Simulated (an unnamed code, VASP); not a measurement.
# KScSe2 in two plane-wave programs, part 2 of 2

One calculation is typed for both programs; each brings its own data sets and cutoff. How far apart do they land? The cell is invented: As first built, before any earlier steps moved the atoms (in the runner's words): it takes the ScAgSe2 structure with some of its atoms replaced by other elements, volume scaled by an estimate. It may not be a known or stable phase. The cell is taken from a series of VASP runs on this material, whose earlier steps may have relaxed, scaled or displaced it; both programs get it as it stands.

VASP 6.6.1 and the unnamed code.

So far. Step 4 (Comparison): The walks stopped with 0.00 GPa left in the unnamed code and 0.03 GPa in VASP; each walk ends within a tolerance, so the volume difference is uncertain by about these residues over the bulk modulus, most in soft cells.

## 5. VASP: band structure, HSE06

Level of this step: HSE06; plane waves and PAW (Se, Sc_sv, K_sv); invented cell (VASP).

Levels along a path test the potential and the projectors away from the mesh points.

The run reads the wave functions of an earlier VASP run, which isn't shown here.

Input file INCAR:

```
SYSTEM = KScSe2
PREC = Accurate
ENCUT = 400
EDIFF = 1E-06
NELM = 100
ISMEAR = -1
SIGMA = 0.05
LREAL = .FALSE.
ALGO = Normal
LHFCALC = .TRUE.
AEXX = 0.25
GGA = PE
HFSCREEN = 0.2
LASPH = .TRUE.
NBANDS = 22
PRECFOCK = Fast
LORBIT = 11
LWAVE = .FALSE.
LCHARG = .FALSE.
KPAR = 2
```

Input file POSCAR:

```
KScSe2
1.0
    3.9936107685      0.0000000000      0.0000000000
   -1.9968053843      3.4585680172      0.0000000000
    0.0000000000      0.0000000000      7.7827775027
Se Sc K
2 1 1
Direct
    0.3333333300      0.6666666700      0.1935507779
    0.6666666700      0.3333333300      0.8064492221
    0.0000000000      0.0000000000      0.0000000000
    0.0000000000      0.0000000000      0.5000000000
```

Input file KPOINTS:

```
Automatic mesh
0
Gamma
4 4 2
0 0 0
```

Input file KPOINTS_OPT:

```
Line mode
6
Line-mode
Reciprocal
  0.00000000   0.00000000   0.00000000 GAMMA
  0.50000000   0.00000000   0.00000000 M

  0.50000000   0.00000000   0.00000000 M
  0.33333333   0.33333333   0.00000000 K

  0.33333333   0.33333333   0.00000000 K
  0.00000000   0.00000000   0.00000000 GAMMA

  0.00000000   0.00000000   0.00000000 GAMMA
  0.00000000   0.00000000   0.50000000 A

  0.00000000   0.00000000   0.50000000 A
  0.50000000   0.00000000   0.50000000 L

  0.50000000   0.00000000   0.50000000 L
  0.33333333   0.33333333   0.50000000 H

  0.33333333   0.33333333   0.50000000 H
  0.00000000   0.00000000   0.50000000 A

  0.50000000   0.00000000   0.50000000 L
  0.50000000   0.00000000   0.00000000 M

  0.33333333   0.33333333   0.00000000 K
  0.33333333   0.33333333   0.50000000 H
```

The projector-augmented-wave data sets are Se, Sc_sv and K_sv (PBE family, release 64).

Started as:

```bash
mpirun -np 2 vasp_std
```

Numbers of over 12 decimals in the logs are rounded to 6 here.

The log of the run:

```text
[banner, memory and clock lines left out]
running    2 mpi-ranks, on    1 nodes
[...]
LDA part: xc-table for (Slater+PW92), standard interpolation
 found WAVECAR, reading the header
 POSCAR, INCAR and KPOINTS ok, starting setup
[...]
reading WAVECAR
 the WAVECAR file was read successfully
 initial charge from wavefunction
 entering main loop
       N       E                     dE             d eps       ncg     rms          rms(c)
DAV:   1    -0.247258736128E+02   -0.24726E+02   -0.82049E-01   470   0.123E+01    0.304E+00
DAV:   2    -0.246723532793E+02    0.53520E-01   -0.11787E-01   472   0.375E+00    0.191E+00
DAV:   3    -0.246703757787E+02    0.19775E-02   -0.26219E-02   482   0.182E+00    0.120E+00
DAV:   4    -0.246704828649E+02   -0.10709E-03   -0.25305E-03   534   0.341E-01    0.690E-01
[...]
DAV:   8    -0.246697127548E+02    0.10830E-04   -0.91084E-06   458   0.282E-02    0.546E-02
DAV:   9    -0.246697100884E+02    0.26664E-05   -0.36433E-06   436   0.154E-02    0.300E-02
DAV:  10    -0.246697094602E+02    0.62823E-06   -0.12307E-06   310   0.973E-03
   1 F= -.24669709E+02 E0= -.24669709E+02  d E =-.143704E-10
 Start KPOINTS_OPT (optional k-point list driver)
k-point batch [1-8\54]
       N       E                     dE             ncg
DAV:   1    -0.107465820556E+04   -0.54758E+04      360
DAV:   2    -0.344018979023E+04   -0.23655E+04      374
DAV:   3    -0.372667900784E+04   -0.28649E+03      616
DAV:   4    -0.375148519620E+04   -0.24806E+02      496
[...]
DAV:   8    -0.375253729169E+04   -0.75590E-04      546
DAV:   9    -0.375253729307E+04   -0.13803E-05      320
DAV:  10    -0.375253729314E+04   -0.69418E-07      308
[...]
k-point batch [49-54\54]
       N       E                     dE             ncg
DAV:   1     0.692079742666E+03   -0.67396E+04      264
DAV:   2    -0.911252290813E+03   -0.16033E+04      264
DAV:   3    -0.110068487085E+04   -0.18943E+03      458
DAV:   4    -0.111448303792E+04   -0.13798E+02      370
DAV:   5    -0.111506284324E+04   -0.57981E+00      480
DAV:   6    -0.111508532191E+04   -0.22479E-01      384
DAV:   7    -0.111508606326E+04   -0.74135E-03      498
DAV:   8    -0.111508608916E+04   -0.25902E-04      368
DAV:   9    -0.111508608989E+04   -0.72589E-06      266
```

Hardware: 2 MPI ranks of AMD EPYC 7R43 (Zen 3), shared host.

From OUTCAR (step 5):

```text
 POSITION                                       TOTAL-FORCE (eV/Angst)
 -----------------------------------------------------------------------------------
     -0.00000      2.30571      1.50636         0.000000     -0.000000     -0.099580
      1.99681      1.15286      6.27641         0.000000      0.000000      0.099580
      0.00000      0.00000      0.00000        -0.000000      0.000000      0.000000
      0.00000      0.00000      3.89139        -0.000000      0.000000      0.000000
 -----------------------------------------------------------------------------------
    total drift:                                0.000000      0.000003     -0.000003

  FREE ENERGIE OF THE ION-ELECTRON SYSTEM (eV)
  ---------------------------------------------------
  free  energy   TOTEN  =       -24.6697094602 eV

  energy  without entropy=      -24.6697094602  energy(sigma->0) =      -24.66970946

[... 3 further parts left out ...]
[key lines of the parts left out:]
E-fermi :   2.7952
```

The k-mesh is coarse for exact exchange; levels may shift by about 0.1 eV on a finer one. Spin-orbit coupling is off here; it would split degenerate levels, and it lifts a valence top of Se p states by about 0.1 eV.

## 6. The unnamed code: band structure, HSE06

The same cell, functional, mesh and smearing now go to the unnamed code, which takes its cutoff from its data sets.

The cell is taken from a series of VASP runs on this material, whose earlier steps may have relaxed, scaled or displaced it; both programs get it as it stands.

Input file input.yaml:

```yaml
crystal:
  lattice:
    - [3.9936107685, 0.0, 0.0]
    - [-1.9968053843, 3.4585680172, 0.0]
    - [0.0, 0.0, 7.7827775027]
  atoms:
    - { symbol: Se, position: [0.33333333, 0.66666667, 0.1935507779] }
    - { symbol: Se, position: [0.66666667, 0.33333333, 0.8064492221] }
    - { symbol: Sc, position: [0.0, 0.0, 0.0] }
    - { symbol: K, position: [0.0, 0.0, 0.5] }
hamiltonian:
  xc: { exchange: pbe, correlation: pbe, exx: { coeff: 0.25, omega: 0.2 } }
  pseudopotentials: { kind: paw }
kpoints:
  mp_grid: { grid: [4, 4, 2] }
  band_path:
    path:
      - [0.0, 0.0, 0.0]
      - [0.4, 0.0, 0.0]
      - [0.5, 0.0, 0.0]
      - [0.4, 0.2, 0.0]
      - [0.2, 0.2, 0.0]
      - [0.0, 0.0, 0.1]
      - [0.0, 0.0, 0.5]
      - [0.4, 0.0, 0.5]
      - [0.4, 0.2, 0.5]
      - [0.2, 0.2, 0.5]
      - [0.5, 0.0, 0.4]
      - [0.33333, 0.33333, 0.0]
      - [0.33333, 0.33333, 0.5]
    npoints: 1
scf:
  occupations: { method: fermi_dirac, width: 0.05 }
  n_extra_bands: 8
output:
  forces: true
  stress: true
  eigenvalues: true
```

Started as:

```bash
dft run input.yaml --threads 4 --pin off --max-ram 9216MiB --backend cpu --events-out ev --progress --plain --runs-dir out
```

The log of the run:

```text
[...]
--- Band table (eV; the first three rows and the last of 8) ---
  k-point 0: bands = [... 22 lower, 4.4888, 5.6254, 6.2915, 6.2915, 9.1406, 9.3723, 9.3723, 10.2780, ... 4 higher]
  k-point 1: bands = [... 22 lower, 4.5256, 4.6938, 6.2018, 6.2018, 9.3913, 9.3913, 9.6837, 11.1524, ... 4 higher]
  k-point 2: bands = [... 22 lower, 4.1277, 4.5405, 5.5099, 5.5280, 9.0430, 9.8690, 10.0715, 10.7039, ... 4 higher]
  k-point 7: bands = [... 22 lower, 3.8831, 4.2709, 4.4139, 4.9059, 9.6164, 9.8415, 10.2629, 10.6854, ... 4 higher]
[key lines of the parts left out:]
Free energy (F): -14622.748568 eV
Fermi energy:    7.487845 eV
P = ⅓ Tr σ = -0.7554 GPa (-7.554 kbar)
```

Run time: 50 s. Hardware: 4 threads of Arm Neoverse V1, shared host; peak memory 1.2 GiB.

## 7. Differences

What differs besides the data sets and the points named for the pairs above, as far as they apply: exact exchange at q = 0 is treated differently, which shows on coarse meshes; VASP keeps PBE cores, the unnamed code makes them for the functional; VASP takes a coarser grid for exact exchange (PRECFOCK = Fast). Total energies have different zeros and are not compared.

The two programs side by side:

```tsv
quantity	unnamed code	VASP	difference
gap over the path points (eV)	2.411	2.418	-0.007
```

Forces (eV/Å; atoms numbered as in POSCAR):

```tsv
atom	unnamed code x, y, z	VASP x, y, z
Se1	0.000, 0.000, -0.103	0.000, 0.000, -0.100
Se2	0.000, 0.000, 0.103	0.000, 0.000, 0.100
Sc3	0.000, 0.000, 0.000	0.000, 0.000, 0.000
K4	0.000, 0.000, 0.000	0.000, 0.000, 0.000
```

Levels at points of the path, from each program's valence-band top (eV; 4 filled, then empty):

```tsv
k (reciprocal lattice)	unnamed code	VASP
0.000 0.000 0.000	-1.80 -0.67 0.00 0.00 2.85 3.08 3.08	-1.80 -0.67 0.00 0.00 2.86 3.09 3.09
0.400 0.000 0.000	-2.28 -1.73 -1.39 -1.19 2.48 3.98 4.09	-2.28 -1.73 -1.39 -1.19 2.49 3.99 4.10
0.500 0.000 0.000	-2.03 -1.73 -1.65 -1.27 2.41 4.01 4.08	-2.03 -1.73 -1.64 -1.27 2.42 4.02 4.08
0.400 0.200 0.000	-2.50 -1.89 -1.73 -1.70 3.09 3.94 3.94	-2.49 -1.88 -1.73 -1.70 3.10 3.94 3.94
0.200 0.200 0.000	-2.48 -2.02 -1.44 -1.10 3.14 3.58 4.04	-2.48 -2.02 -1.43 -1.09 3.15 3.59 4.05
0.000 0.000 0.100	-1.80 -0.76 -0.01 -0.01 2.92 3.08 3.08	-1.80 -0.75 -0.01 -0.01 2.93 3.09 3.09
0.000 0.000 0.500	-1.77 -1.60 -0.09 -0.09 3.10 3.10 3.39	-1.77 -1.59 -0.09 -0.09 3.11 3.11 3.40
0.400 0.000 0.500	-2.06 -1.69 -1.37 -1.24 2.55 3.98 4.02	-2.06 -1.69 -1.37 -1.24 2.56 3.99 4.02
0.400 0.200 0.500	-2.40 -2.00 -1.77 -1.69 3.14 3.94 3.96	-2.40 -2.00 -1.77 -1.69 3.15 3.94 3.96
0.200 0.200 0.500	-2.15 -2.02 -1.52 -1.06 3.25 3.34 4.00	-2.15 -2.02 -1.51 -1.05 3.26 3.35 4.01
```

The forces differ by 1.3 meV/Å r.m.s., which is 3.1 % of the r.m.s. force of 0.04 eV/Å (both taken over all components). Among the levels compared at these points, filled levels agree within 6 meV and empty ones within 9 meV.

## 8. Outcome

| Property | Result |
| --- | --- |
| difference in volume (relaxation of cell and atoms, PBE) | -0.15 % |
| difference in gap over the path points (band structure, HSE06) | -0.0069 eV |

In words: The difference in volume is -0.15 % (relaxation of cell and atoms, PBE), within the 1.2 % picked in this series as the mark of a large difference, as far as the stopping tolerances let one tell. Such differences can come from data sets, numerical settings and the points named under the comparisons, not from the functional's error against experiment.

[Lines on the potential files, build, host, timing and source positions are cut from VASP's logs without a mark.]

[Logs are printed without paths, hosts, clocks, repeated set-up lines and the standing remarks that a program may print on its own settings, such as how far it seeks lower states.]

[Hosts, paths, dates, database ids (printed as entryN), source tags and the programs' standing remarks are cut or masked in the printed files.]
